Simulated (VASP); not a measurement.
# SiC (Moissanite 3C) (F-43m) in VASP: further runs

SiC (Moissanite 3C) is run at these levels: LDA, HSE06; tasks: single point.

Everything below comes from runs of VASP 6.6.1. Logs are shortened: lines on timing, memory, paths and dates and some standing lists are left out, and cuts for length are marked.

**What was measured.**

“Insight into the structural, elastic and electronic properties of a new orthorhombic 6O-SiC polytype”, 2020, pmc:7200658 quotes, for a bulk crystal of SiC: band gap 2.4 eV (indirect).

The runs below are set against these values where they give the same quantity.

## Step 1: The cell of the first run

Symmetry: F-43m, No. 216, cubic system. The conventional cell has a = 4.328 Å, b = 4.328 Å, c = 4.328 Å, α = 90.00°, β = 90.00°, γ = 90.00°. Si (site symmetry -43m) has 4 C at 1.87 Å within 2.5 Å. Within 2.5 Å of C (site symmetry -43m) lie 4 Si at 1.87 Å.

## Step 2: Single point, LDA

Input file INCAR:

```
SYSTEM = SiC
ALGO = Normal ; EDIFF = 1E-7
ENCUT = 520 ; ISIF = 2
ISMEAR = 0 ; LASPH = .TRUE.
LCHARG = .FALSE. ; LREAL = .FALSE.
LUSENCCL = .FALSE. ; LWAVE = .FALSE.
NBANDS = 11 ; NELM = 60
PREC = Accurate ; SIGMA = 0.01
```

Input file KPOINTS:

```
k-points
0
G
  6 6 6
  0 0 0
```

Input file POSCAR:

```
SiC
1.0
    0.0000000000      2.1642378442      2.1642378442
    2.1642378442      0.0000000000      2.1642378442
    2.1642378442      2.1642378442      0.0000000000
Si C
1 1
Direct
    0.0000000000      0.0000000000      0.0000000000
    0.2500000000      0.2500000000      0.2500000000
```

Potentials or basis: VASP PAW LDA potentials, release 64 (Si, C).

The run is started by

```console
$ cat potpaw_LDA.64/Si/POTCAR potpaw_LDA.64/C/POTCAR > POTCAR
$ mpirun -np 1 vasp_std > vasp.out
```

OUTCAR:

```text
SYSTEM = SiC
   EDIFF = 1E-7
   ENCUT = 520
   ISIF = 2
   ISMEAR = 0
   LASPH = .TRUE.
   LREAL = .FALSE.
   NELM = 60
   PREC = Accurate

 ion  position               nearest neighbor table
   1  0.000  0.000  0.000-   2 1.87   2 1.87   2 1.87   2 1.87
   2  0.250  0.250  0.250-   1 1.87   1 1.87   1 1.87   1 1.87

  LATTYP: Found a face centered cubic cell.
 ALAT       =     4.3284756884

  Lattice vectors:

 A1 = (   0.0000000000,   2.1642378442,   2.1642378442)
 A2 = (   2.1642378442,   0.0000000000,   2.1642378442)
 A3 = (   2.1642378442,   2.1642378442,   0.0000000000)

Analysis of symmetry for initial positions (statically):
=====================================================================
 Subroutine PRICEL returns:
 Original cell was already a primitive cell.

 Routine SETGRP: Setting up the symmetry group for a
 face centered cubic supercell.

 Subroutine GETGRP returns: Found 24 space group operations
 (whereof 24 operations were pure point group operations)
 out of a pool of 48 trial point group operations.

The static configuration has the point symmetry T_d .

Analysis of symmetry for dynamics (positions and initial velocities):
=====================================================================
 Subroutine PRICEL returns:
 Original cell was already a primitive cell.

 Routine SETGRP: Setting up the symmetry group for a
 face centered cubic supercell.

 Subroutine GETGRP returns: Found 24 space group operations
 (whereof 24 operations were pure point group operations)
 out of a pool of 48 trial point group operations.

The dynamic configuration has the point symmetry T_d .

 Subroutine INISYM returns: Found 24 space group operations
 (whereof 24 operations are pure point group operations),
 and found     1 'primitive' translations

----------------------------------------------------------------------------------------

                                     Primitive cell

  volume of cell :      20.2743

  direct lattice vectors                    reciprocal lattice vectors
     0.000000000  2.164237844  2.164237844    -0.231028212  0.231028212  0.231028212
     2.164237844  0.000000000  2.164237844     0.231028212 -0.231028212  0.231028212
     2.164237844  2.164237844  0.000000000     0.231028212  0.231028212 -0.231028212

  length of vectors
     3.060694511  3.060694511  3.060694511     0.400152602  0.400152602  0.400152602

  position of ions in fractional coordinates (direct lattice)
[... 76 lines left out ...]
   ISIF   =      2    stress and relaxation
   ISYM   =      2    0-nonsym 1-usesym 2-fastsym
   POTIM  = 0.5000    time-step for ionic-motion
   TEBEG  =    0.0;   TEEND  =   0.0 temperature during run
   PSTRESS=    0.0 pullay stress
   NELECT =       8.0000    total number of electrons
   NUPDOWN=      -1.0000    fix difference up-down
   EMIN   =  10.00;   EMAX   =-10.00  energy-range for DOS
   EFERMI =   0.00;   METHOD = LEGACY
   ISMEAR =     0;   SIGMA  =   0.01  broadening in eV -4-tet -1-fermi 0-gaus
   EFERMI_NEDOS =   21; number of points for ismear=-14 and -15
   IALGO  =     38    algorithm
   IMIX   =      4    mixing-type and parameters
     AMIX     =   0.40;   BMIX     =  1.00
     AMIX_MAG =   1.60;   BMIX_MAG =  1.00
  volume/ion in A,a.u.               =      10.14        68.41
  Fermi-wavevector in a.u.,A,eV,Ry     =   1.200761  2.269109 19.617241  1.441827
  Thomas-Fermi vector in A             =   2.336588
   LORBIT       =      0    0 simple, 1 ext, 2 COOP (PROOUT), +10 PAW based schemes
   GGA     = CA    functional components
   LHFCALC =     F    Hartree Fock is set to
   AEXX    =    0.0000 exact exchange contribution
   IVDW    =     0    specifies the selected vdW correction
   LEPSILON=     F    determine dielectric tensor
   LRPA    =     F    only Hartree local field effects (RPA)
 non-spin polarized calculation
 Gauss-broadening in eV      SIGMA  =   0.01
  energy-cutoff  :      520.00
  volume of cell :       20.27
 maximum number of plane-waves:       568
   NGX = 11   NGY = 11   NGZ = 11

 number of electron       8.0000000 magnetization

 Free energy of the ion-electron system (eV)
  ---------------------------------------------------
  ext. energy  EPLUGINS =         0.00000000
  ---------------------------------------------------
  free energy    TOTEN  =       -16.63149181 eV

  energy without entropy =      -16.63149181  energy(sigma->0) =      -16.63149181

 E-fermi :   8.3796     XC(G=0): -11.6422

 val. band max:        8.3031053298   @ k =   0.0000   0.0000   0.0000
 cond. band min:       9.5827796772   @ k =   0.5000   0.5000   0.0000
 fundamental gap:      1.2796743474
 Fermi energy:         8.3795636341

 k-point     1 :       0.0000    0.0000    0.0000
  band No.  band energies     occupation
      1      -7.1768      2.00000
      2       8.3031      2.00000
      3       8.3031      2.00000
      4       8.3031      2.00000
      5      14.8334      0.00000
      6      15.6295      0.00000
      7      15.6295      0.00000
      8      15.6295      0.00000
      9      22.8747      0.00000
     10      22.8747      0.00000
     11      24.7847      0.00000
[... 197 lines left out ...]
 k-point    16 :      -0.3333    0.5000    0.1667
  band No.  band energies     occupation
      1      -1.7889      2.00000
      2       0.9558      2.00000
      3       3.6952      2.00000
      4       3.8244      2.00000
      5      12.2493      0.00000
      6      15.3802      0.00000
      7      19.1987      0.00000
      8      20.5519      0.00000
      9      22.5133      0.00000
     10      26.0558      0.00000
     11      29.6442      0.00000

------------------------ aborting loop because EDIFF is reached ----------------------------------------

  FORCE on cell =-STRESS in cart. coord.  units (eV):
  Direction    XX          YY          ZZ          XY          YZ          ZX
  --------------------------------------------------------------------------------------
  -------------------------------------------------------------------------------------
  Total        0.0670335      0.0670335      0.0670335     -0.0000000      0.0000000      0.0000000
  in kB        5.2973333      5.2973333      5.2973333     -0.0000000      0.0000000      0.0000000
  external PRESSURE =       5.2973333 kB  Pullay stress =       0.0000000 kB

 VOLUME and BASIS-vectors are now :
 -----------------------------------------------------------------------------
  energy-cutoff  :      520.00
  volume of cell :       20.27
      direct lattice vectors                 reciprocal lattice vectors
     0.000000000  2.164237844  2.164237844    -0.231028212  0.231028212  0.231028212
     2.164237844  0.000000000  2.164237844     0.231028212 -0.231028212  0.231028212
     2.164237844  2.164237844  0.000000000     0.231028212  0.231028212 -0.231028212

 POSITION                                       TOTAL-FORCE (eV/Angst)
 -----------------------------------------------------------------------------------
      0.00000      0.00000      0.00000        -0.000000     -0.000000      0.000000
      1.08212      1.08212      1.08212         0.000000      0.000000     -0.000000
 -----------------------------------------------------------------------------------
    total drift:                                0.000000      0.000000      0.000000

  FREE ENERGIE OF THE ION-ELECTRON SYSTEM (eV)
  ---------------------------------------------------
  free  energy   TOTEN  =       -16.6314918100 eV

  energy  without entropy=      -16.6314918100  energy(sigma->0) =      -16.63149181
```

stdout:

```text
[vt-gpu-oe-0:18324] opal_ifinit: socket() failed with errno=97
 Offloading initialized ...    1 GPUs detected
 POSCAR found type information on POSCAR SiC
 POSCAR found :  2 types and       2 ions
 scaLAPACK will be used selectively (only on CPU)
 LDA part: xc-table for (Slater(with rela. corr.)+CA(PZ))
 , standard interpolation
 POSCAR, INCAR and KPOINTS ok, starting setup
 FFT: planning ... GRIDC
 FFT: planning ... GRID_SOFT
 FFT: planning ... GRID
 WAVECAR not read
 entering main loop
```

It took 9.9 s on 1 × NVIDIA H100 80GB with 1 thread of Intel Xeon Platinum 8481C at 2.70GHz (Sapphire Rapids), shared host; peak memory 1.1 GiB.

Results:

```yaml
Free_energy: -16.6315 eV
Pressure: 0.5 GPa
Band_gap_on_the_k_mesh: 1.28 eV, indirect (least direct gap 4.51 eV)
```

## Step 3: Single point, HSE06

POSCAR is that of step 2.

Input file INCAR.step1:

```
SYSTEM = SiC
ALGO = Normal
EDIFF = 1E-5
ENCUT = 520
GGA = PE
ISIF = 2
ISMEAR = 0
LASPH = .TRUE.
LCHARG = .FALSE.
LREAL = .FALSE.
LUSENCCL = .FALSE.
LWAVE = .TRUE.
NBANDS = 11
NELM = 80
PREC = Accurate
SIGMA = 0.01
```

Input file INCAR.step2:

```
SYSTEM = SiC
ALGO = Normal
EDIFF = 1E-6
ENCUT = 520
GGA = PE
HFSCREEN = 0.2079
ISIF = 2
ISMEAR = 0
ISTART = 1
LASPH = .TRUE.
LCHARG = .FALSE.
LHFCALC = .TRUE.
LREAL = .FALSE.
LUSENCCL = .FALSE.
LWAVE = .FALSE.
NBANDS = 11
NELM = 80
PREC = Accurate
PRECFOCK = Normal
SIGMA = 0.01
```

KPOINTS is that of step 2.

Potentials or basis: VASP PAW PBE potentials, release 64 (Si, C).

The run is started by

```console
$ cat potpaw_PBE.64/Si/POTCAR potpaw_PBE.64/C/POTCAR > POTCAR
$ cp INCAR.step1 INCAR
$ mpirun -np 1 vasp_std > vasp.out
$ cp INCAR.step2 INCAR
$ mpirun -np 1 vasp_std > vasp.out
```

It took 5.4 min on 1 × NVIDIA H100 80GB with 1 thread of Intel Xeon Platinum 8481C at 2.70GHz (Sapphire Rapids), shared host; peak memory 1.1 GiB.

Results (log left out):

| Item | Value |
| --- | --- |
| Free energy | -17.4134 eV |
| Pressure | 3.0 GPa |
| Band gap on the k mesh | 2.22 eV, indirect (least direct gap 5.76 eV) |

Levels at points of the mesh, in eV from the valence-band top:
| k point | band 1 | band 2 | band 3 | band 4 | band 5 | band 6 | band 7 | band 8 |
| --- | --- | --- | --- | --- | --- | --- | --- | --- |
| (0.00, 0.00, 0.00) | -17.15 | 0.00 | 0.00 | 0.00 | 7.79 | 8.74 | 8.74 | 8.74 |
| (0.50, 0.00, 0.00) | -13.22 | -9.47 | -1.16 | -1.16 | 6.84 | 8.57 | 8.57 | 11.67 |
| (0.50, 0.50, 0.00) | -11.64 | -8.61 | -3.54 | -3.54 | 2.22 | 5.45 | 16.19 | 16.19 |

Caveat: the PAW data sets were made with another functional, which shifts forces and pressure a little.

## Step 4: How close it comes

Step 2. A measured gap of SiC is 2.4 eV (indirect; quoted in “Insight into the structural, elastic and electronic properties of a new orthorhombic 6O-SiC polytype”, 2020, pmc:7200658); the calculated 1.28 eV misses it by -1.12 eV. The value is that of LDA on a finite k mesh, which can miss the band edges, without temperature or zero-point motion. Semilocal functionals fall short of measured gaps as a rule.
